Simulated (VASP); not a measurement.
# YIr2 (Fd-3m) in VASP: further runs

Runs on YIr2. Level: PBEsol. Tasks: single point, relaxation of cell and atoms.

All numbers are computed with VASP 6.6.1; they aren't measurements. Logs are shortened: lines on timing, memory, paths and dates and some standing lists are left out, and cuts for length are marked.

## 1. The cell of the first run

Symmetry: Fd-3m, No. 227, cubic system. Conventional cell: a = 7.494 Å, b = 7.494 Å, c = 7.494 Å, α = 90.00°, β = 90.00°, γ = 90.00°. Y (site symmetry -43m) has 12 Ir at 3.11 Å and 4 Y at 3.25 Å within 4.1 Å. Within 3.5 Å of Ir (site symmetry -3m) lie 6 Ir at 2.65 Å and 6 Y at 3.11 Å.

## 2. Single point, PBEsol

INCAR

```
SYSTEM = YIr2
PREC     = Accurate       ! precision mode
ENCUT    = 520            ! plane-wave cutoff, eV
EDIFF    = 1E-7           ! SCF threshold, eV
ISMEAR   = -1             ! smearing method
SIGMA    = 0.05           ! smearing width, eV
LREAL    = .False.        ! projectors in reciprocal space
LASPH    = .True.         ! aspherical terms in the spheres
NELM     = 100            ! most SCF steps
ALGO     = Normal         ! electronic algorithm
ISIF     = 2              ! what is computed and relaxed
LWAVE    = .False.        ! write WAVECAR
LCHARG   = .False.        ! write CHGCAR
GGA      = PS             ! functional
NBANDS   = 38             ! bands
```

KPOINTS

```
Automatic mesh
0
Gamma
  6 6 6
  0 0 0
```

POSCAR

```
YIr2
1.0
    0.0000000000      3.7470705236      3.7470705236
    3.7470705236      0.0000000000      3.7470705236
    3.7470705236      3.7470705236      0.0000000000
Y Ir
2 4
Direct
    0.0000000000      0.0000000000      0.0000000000
    0.2500000000      0.2500000000      0.2500000000
    0.6250000000      0.6250000000      0.6250000000
    0.1250000000      0.6250000000      0.6250000000
    0.6250000000      0.6250000000      0.1250000000
    0.6250000000      0.1250000000      0.6250000000
```

Potentials or basis: VASP PAW PBE potentials, release 64 (Y_sv, Ir).

Launch:

```bash
$ cat potpaw_PBE.64/Y_sv/POTCAR potpaw_PBE.64/Ir/POTCAR > POTCAR
$ mpirun -np 1 vasp_std > vasp.out
```

OUTCAR:

```text
SYSTEM = YIr2
   PREC = Accurate
   ENCUT = 520
   EDIFF = 1E-7
   ISMEAR = -1
   LREAL = .False.
   LASPH = .True.
   NELM = 100
   ISIF = 2
   GGA = PS

 ion  position               nearest neighbor table
   1  0.000  0.000  0.000-   3 3.11   5 3.11   6 3.11   3 3.11   4 3.11   5 3.11   3 3.11   4 3.11
                             6 3.11   4 3.11   5 3.11   6 3.11   2 3.25   2 3.25   2 3.25   2 3.25
   2  0.250  0.250  0.250-   4 3.11   5 3.11   6 3.11   3 3.11   4 3.11   6 3.11   3 3.11   4 3.11
                             5 3.11   3 3.11   5 3.11   6 3.11   1 3.25   1 3.25   1 3.25   1 3.25
   3  0.625  0.625  0.625-   4 2.65   5 2.65   6 2.65   5 2.65   6 2.65   4 2.65   1 3.11   2 3.11
                             1 3.11   2 3.11   1 3.11   2 3.11
   4  0.125  0.625  0.625-   3 2.65   5 2.65   6 2.65   3 2.65   5 2.65   6 2.65   2 3.11   1 3.11
                             1 3.11   2 3.11   2 3.11   1 3.11
   5  0.625  0.625  0.125-   3 2.65   3 2.65   4 2.65   6 2.65   6 2.65   4 2.65   1 3.11   2 3.11
                             1 3.11   2 3.11   1 3.11   2 3.11
   6  0.625  0.125  0.625-   3 2.65   5 2.65   3 2.65   4 2.65   5 2.65   4 2.65   2 3.11   1 3.11
                             2 3.11   2 3.11   1 3.11   1 3.11

  LATTYP: Found a face centered cubic cell.
 ALAT       =     7.4941410472

  Lattice vectors:

 A1 = (   0.0000000000,   3.7470705236,   3.7470705236)
 A2 = (   3.7470705236,   0.0000000000,   3.7470705236)
 A3 = (   3.7470705236,   3.7470705236,   0.0000000000)

Analysis of symmetry for initial positions (statically):
=====================================================================
 Subroutine PRICEL returns:
 Original cell was already a primitive cell.

 Routine SETGRP: Setting up the symmetry group for a
 face centered cubic supercell.

 Subroutine GETGRP returns: Found 48 space group operations
 (whereof 24 operations were pure point group operations)
 out of a pool of 48 trial point group operations.

The static configuration has the point symmetry T_d .
 The point group associated with its full space group is O_h .

Analysis of symmetry for dynamics (positions and initial velocities):
=====================================================================
 Subroutine PRICEL returns:
 Original cell was already a primitive cell.

 Routine SETGRP: Setting up the symmetry group for a
 face centered cubic supercell.

 Subroutine GETGRP returns: Found 48 space group operations
 (whereof 24 operations were pure point group operations)
 out of a pool of 48 trial point group operations.

The dynamic configuration has the point symmetry T_d .
 The point group associated with its full space group is O_h .

 Subroutine INISYM returns: Found 48 space group operations
 (whereof 24 operations are pure point group operations),
 and found     1 'primitive' translations

----------------------------------------------------------------------------------------

                                     Primitive cell

  volume of cell :     105.2218

  direct lattice vectors                    reciprocal lattice vectors
     0.000000000  3.747070524  3.747070524    -0.133437574  0.133437574  0.133437574
     3.747070524  0.000000000  3.747070524     0.133437574 -0.133437574  0.133437574
     3.747070524  3.747070524  0.000000000     0.133437574  0.133437574 -0.133437574

  length of vectors
     5.299157954  5.299157954  5.299157954     0.231120658  0.231120658  0.231120658

  position of ions in fractional coordinates (direct lattice)
     0.000000000  0.000000000  0.000000000
     0.250000000  0.250000000  0.250000000
     0.625000000  0.625000000  0.625000000
     0.125000000  0.625000000  0.625000000
     0.625000000  0.625000000  0.125000000
     0.625000000  0.125000000  0.625000000

  ion indices of the primitive-cell ions
   primitive index   ion index
                 1           1
                 2           2
                 3           3
                 4           4
                 5           5
                 6           6

----------------------------------------------------------------------------------------

 KPOINTS: Automatic mesh

Automatic generation of k-mesh.
 Grid dimensions read from file:
 generate k-points for:    6    6    6

 Generating k-lattice:

  Cartesian coordinates                     Fractional coordinates (reciprocal lattice)
    -0.022239596  0.022239596  0.022239596     0.166666667  0.000000000  0.000000000
     0.022239596 -0.022239596  0.022239596     0.000000000  0.166666667  0.000000000
     0.022239596  0.022239596 -0.022239596     0.000000000  0.000000000  0.166666667

  Length of vectors
     0.038520110  0.038520110  0.038520110

  Shift w.r.t. Gamma in fractional coordinates (k-lattice)
     0.000000000  0.000000000  0.000000000

 Subroutine IBZKPT returns following result:
 ===========================================

 Found     16 irreducible k-points:

 Following reciprocal coordinates:
            Coordinates               Weight
  0.000000  0.000000  0.000000      1.000000
  0.166667  0.000000  0.000000      8.000000
  0.333333  0.000000  0.000000      8.000000
  0.500000  0.000000  0.000000      4.000000
  0.166667  0.166667  0.000000      6.000000
  0.333333  0.166667  0.000000     24.000000
[... 8 lines left out ...]
 -0.333333  0.333333  0.166667     24.000000
 -0.333333  0.500000  0.166667     12.000000
   k-points           NKPTS =     16   k-points in BZ     NKDIM =     16   number of bands    NBANDS=     38
   number of dos      NEDOS =    301   number of ions     NIONS =      6
   total plane-waves  NPLWV =  64000
   dimension x,y,z NGX =    40 NGY =   40 NGZ =   40
   dimension x,y,z NGXF=    80 NGYF=   80 NGZF=   80
   ions per type =               2   4
   NGX,Y,Z   is equivalent  to a cutoff of  12.55, 12.55, 12.55 a.u.
   NGXF,Y,Z  is equivalent  to a cutoff of  25.10, 25.10, 25.10 a.u.
 SYSTEM =  YIr2
   PREC   = accura    normal or accurate (medium, high low for compatibility)
   ISTART =      0    job   : 0-new  1-cont  2-samecut
   ICHARG =      2    charge: 1-file 2-atom 10-const
   ISPIN  =      1    spin polarized calculation?
   LNONCOLLINEAR =      F non collinear calculations
   LSORBIT =      F    spin-orbit coupling
   LASPH  =      T    aspherical Exc in radial PAW
   ENCUT  =  520.0 eV  38.22 Ry    6.18 a.u.   9.85  9.85  9.85*2*pi/ulx,y,z
   NELM   =    100;   NELMIN=  2; NELMDL= -5     # of ELM steps
   EDIFF  = 0.1E-06   stopping-criterion for ELM
   LREAL  =      F    real-space projection
   EDIFFG = 0.1E-05   stopping-criterion for IOM
   NSW    =      0    number of steps for IOM
   IBRION =     -1    ionic relax: 0-MD 1-quasi-New 2-CG
   NFREE  =      0    steps in history (QN), initial steepest desc. (CG)
   ISIF   =      2    stress and relaxation
   ISYM   =      2    0-nonsym 1-usesym 2-fastsym
   POTIM  = 0.5000    time-step for ionic-motion
   TEBEG  =    0.0;   TEEND  =   0.0 temperature during run
   PSTRESS=    0.0 pullay stress
   NELECT =      58.0000    total number of electrons
   NUPDOWN=      -1.0000    fix difference up-down
   EMIN   =  10.00;   EMAX   =-10.00  energy-range for DOS
   EFERMI =   0.00;   METHOD = LEGACY
   ISMEAR =    -1;   SIGMA  =   0.05  broadening in eV -4-tet -1-fermi 0-gaus
   EFERMI_NEDOS =   21; number of points for ismear=-14 and -15
   IALGO  =     38    algorithm
   IMIX   =      4    mixing-type and parameters
     AMIX     =   0.40;   BMIX     =  1.00
     AMIX_MAG =   1.60;   BMIX_MAG =  1.00
  volume/ion in A,a.u.               =      17.54       118.35
  Fermi-wavevector in a.u.,A,eV,Ry     =   1.342298  2.536576 24.514489  1.801764
  Thomas-Fermi vector in A             =   2.470463
   LORBIT       =      0    0 simple, 1 ext, 2 COOP (PROOUT), +10 PAW based schemes
   GGA     = PS    functional components
   LHFCALC =     F    Hartree Fock is set to
   AEXX    =    0.0000 exact exchange contribution
   IVDW    =     0    specifies the selected vdW correction
   LEPSILON=     F    determine dielectric tensor
   LRPA    =     F    only Hartree local field effects (RPA)
 non-spin polarized calculation
  energy-cutoff  :      520.00
  volume of cell :      105.22
 maximum number of plane-waves:      2874
   NGX = 19   NGY = 19   NGZ = 19

 number of electron      57.9999998 magnetization

 Free energy of the ion-electron system (eV)
  ---------------------------------------------------
  ext. energy  EPLUGINS =         0.00000000
  ---------------------------------------------------
  free energy    TOTEN  =       -57.72669412 eV

  energy without entropy =      -57.68840394  energy(sigma->0) =      -57.70754903

 E-fermi :   7.2011     XC(G=0): -12.5926

 val. band max:        7.1299097723   @ k =   0.3333   0.1667   0.0000
 cond. band min:       7.2042984813   @ k =  -0.1667   0.1667   0.0000
 fundamental gap:      0.0743887091
 Fermi energy:         7.2010903121

 k-point     1 :       0.0000    0.0000    0.0000
  band No.  band energies     occupation
      1     -34.8735      2.00000
      2     -34.7233      2.00000
      3     -15.1246      2.00000
      4     -15.1246      2.00000
      5     -15.1246      2.00000
      6     -14.7194      2.00000
[... 30 lines left out ...]
     37      10.0555      0.00000
     38      10.0555      0.00000

 k-point     2 :       0.1667    0.0000    0.0000
  band No.  band energies     occupation
      1     -34.8658      2.00000
      2     -34.7309      2.00000
      3     -15.1329      2.00000
      4     -15.1329      2.00000
      5     -15.1187      2.00000
      6     -14.7324      2.00000
[... 30 lines left out ...]
     37       9.9940      0.00000
     38      10.6959      0.00000

 k-point     3 :       0.3333    0.0000    0.0000
  band No.  band energies     occupation
      1     -34.8472      2.00000
      2     -34.7491      2.00000
      3     -15.1481      2.00000
      4     -15.1481      2.00000
      5     -15.1279      2.00000
      6     -14.7349      2.00000
[... 30 lines left out ...]
     37      10.2453      0.00000
     38      10.8686      0.00000

 k-point     4 :       0.5000    0.0000    0.0000
  band No.  band energies     occupation
      1     -34.8347      2.00000
      2     -34.7614      2.00000
      3     -15.1551      2.00000
      4     -15.1551      2.00000
      5     -15.1426      2.00000
      6     -14.7248      2.00000
[... 30 lines left out ...]
     37      10.3937      0.00000
     38      10.3937      0.00000
[... 375 lines left out ...]
      4     -15.1782      2.00000
      5     -15.0215      2.00000
      6     -14.8301      2.00000
[... 30 lines left out ...]
     37      10.3147      0.00000
     38      11.5780      0.00000

 k-point    15 :      -0.3333    0.3333    0.1667
  band No.  band energies     occupation
      1     -34.8163      2.00000
      2     -34.7796      2.00000
      3     -15.2255      2.00000
      4     -15.1886      2.00000
      5     -14.9978      2.00000
      6     -14.8501      2.00000
[... 30 lines left out ...]
     37      10.7640      0.00000
     38      11.1899      0.00000

 k-point    16 :      -0.3333    0.5000    0.1667
  band No.  band energies     occupation
      1     -34.7979      2.00000
      2     -34.7979      2.00000
      3     -15.2132      2.00000
      4     -15.2132      2.00000
      5     -14.9256      2.00000
      6     -14.9256      2.00000
[... 30 lines left out ...]
     37      11.2271      0.00000
     38      11.2271      0.00000

------------------------ aborting loop because EDIFF is reached ----------------------------------------

  FORCE on cell =-STRESS in cart. coord.  units (eV):
  Direction    XX          YY          ZZ          XY          YZ          ZX
  --------------------------------------------------------------------------------------
  -------------------------------------------------------------------------------------
  Total        0.1140470      0.1140470      0.1140470      0.0000000      0.0000000      0.0000000
  in kB        1.7365559      1.7365559      1.7365559      0.0000000      0.0000000      0.0000000
  external PRESSURE =       1.7365559 kB  Pullay stress =       0.0000000 kB

 VOLUME and BASIS-vectors are now :
 -----------------------------------------------------------------------------
  energy-cutoff  :      520.00
  volume of cell :      105.22
      direct lattice vectors                 reciprocal lattice vectors
     0.000000000  3.747070524  3.747070524    -0.133437574  0.133437574  0.133437574
     3.747070524  0.000000000  3.747070524     0.133437574 -0.133437574  0.133437574
     3.747070524  3.747070524  0.000000000     0.133437574  0.133437574 -0.133437574

 POSITION                                       TOTAL-FORCE (eV/Angst)
 -----------------------------------------------------------------------------------
      0.00000      0.00000      0.00000         0.000000     -0.000000     -0.000000
      1.87354      1.87354      1.87354        -0.000000      0.000000      0.000000
      4.68384      4.68384      4.68384        -0.000000      0.000000      0.000000
      4.68384      2.81030      2.81030        -0.000000      0.000000      0.000000
      2.81030      2.81030      4.68384        -0.000000      0.000000      0.000000
      2.81030      4.68384      2.81030        -0.000000      0.000000      0.000000
 -----------------------------------------------------------------------------------
    total drift:                                0.000000      0.000000      0.000000

  FREE ENERGIE OF THE ION-ELECTRON SYSTEM (eV)
  ---------------------------------------------------
  free  energy   TOTEN  =       -57.7266941193 eV

  energy  without entropy=      -57.6884039407  energy(sigma->0) =      -57.70754903
```

Wall time 2 min (1 thread of Intel Xeon Platinum 8375C at 2.90GHz (Ice Lake), shared host); peak memory 0.27 GiB.

What came out:

```
Free energy            : -57.7267 eV
Pressure               : 0.2 GPa
Band gap on the k mesh : zero (bands 29 and 30 overlap by 0.59 eV)
```

Caveat: the PAW data sets were made with another functional, which shifts forces and pressure a little; spin-orbit coupling is left out, which moves the levels of the heavy elements.

## 3. Relaxation of cell and atoms, PBEsol

This run uses another cell than the first one, of 17.75 Å³/atom.

INCAR

```
PREC = Accurate
ENCUT = 600
EDIFF = 1E-6
ISMEAR = -1
SIGMA = 0.05
LREAL = False
LASPH = True
NELM = 80
ALGO = Normal
ISIF = 3
LWAVE = False
LCHARG = False
GGA = PS
IBRION = 2
NSW = 80
EDIFFG = -0.01
```

KPOINTS

```
Automatic mesh
0
Gamma
  6 6 6
```

POSCAR: that of step 2 with these lines changed.

```diff
@@ -2,5 +2,5 @@
 1.0
-    0.0000000000      3.7470705236      3.7470705236
-    3.7470705236      0.0000000000      3.7470705236
-    3.7470705236      3.7470705236      0.0000000000
+    0.0000000000      3.7620000000      3.7620000000
+    3.7620000000      0.0000000000      3.7620000000
+    3.7620000000      3.7620000000      0.0000000000
 Y Ir
```

Potentials or basis: VASP PAW PBE potentials, release 64 (Y_sv, Ir).

Launch:

```bash
$ cat potpaw_PBE.64/Y_sv/POTCAR potpaw_PBE.64/Ir/POTCAR > POTCAR
$ mpirun -np 1 vasp_std > vasp.out
```

Wall time 7.8 min (1 thread of Intel Xeon Platinum 8375C at 2.90GHz (Ice Lake), shared host); peak memory 0.38 GiB.

The run converged. Its results:

- Free energy: -57.7270 eV
- Relaxed volume: 17.56 Å³/atom
- Relaxed cell: a = 5.301 Å, b = 5.301 Å, c = 5.301 Å, α = 60.00°, β = 60.00°, γ = 60.00°
- Space group after relaxing (to 0.1 Å): Fd-3m (No. 227)
- Energy gained by relaxing: 1.4 meV/atom
- Ionic steps: 3
- Pressure after relaxing: 0.0 GPa
- Band gap on the k mesh: zero (bands 29 and 30 overlap by 0.59 eV)

Step by step:
```tsv
step	energy change (eV)	largest force (eV/Å)	pressure (GPa)	volume (Å³)
1	0.0000	0.0000	-2.34	106.48
2	0.0441	0.0000	6.22	102.54
3	-0.0085	0.0000	-0.01	105.34
```

Final structure:
```cif
data_structure
_symmetry_space_group_name_H-M 'P 1'
_symmetry_Int_Tables_number 1
_cell_length_a 5.3011
_cell_length_b 5.3011
_cell_length_c 5.3011
_cell_angle_alpha 60.000
_cell_angle_beta 60.000
_cell_angle_gamma 60.000
_cell_volume 105.34
loop_
_atom_site_label
_atom_site_type_symbol
_atom_site_fract_x
_atom_site_fract_y
_atom_site_fract_z
_atom_site_occupancy
Y1 Y 0.00000 0.00000 0.00000 1
Y2 Y 0.25000 0.25000 0.25000 1
Ir1 Ir 0.62500 0.62500 0.62500 1
Ir2 Ir 0.12500 0.62500 0.62500 1
Ir3 Ir 0.62500 0.62500 0.12500 1
Ir4 Ir 0.62500 0.12500 0.62500 1
```

Levels at points of the mesh, in eV from the Fermi level:
```tsv
k point	band 25	band 26	band 27	band 28	band 29	band 30	band 31	band 32	band 33	band 34
(0.00, 0.00, 0.00)	-0.62	-0.62	-0.61	-0.61	0.02	0.02	0.02	1.11	2.35	2.35
(0.50, 0.00, 0.00)	-0.80	-0.80	-0.76	-0.26	-0.26	1.11	1.11	1.14	1.68	1.68
(0.50, 0.50, 0.00)	-2.47	-2.47	-0.62	-0.62	-0.51	-0.51	0.64	0.64	2.58	2.58
```

Caveat: the PAW data sets were made with another functional, which shifts forces and pressure a little; spin-orbit coupling is left out, which moves the levels of the heavy elements.

The gap in the log of VASP goes by the Fermi energy; the results here count the filled bands.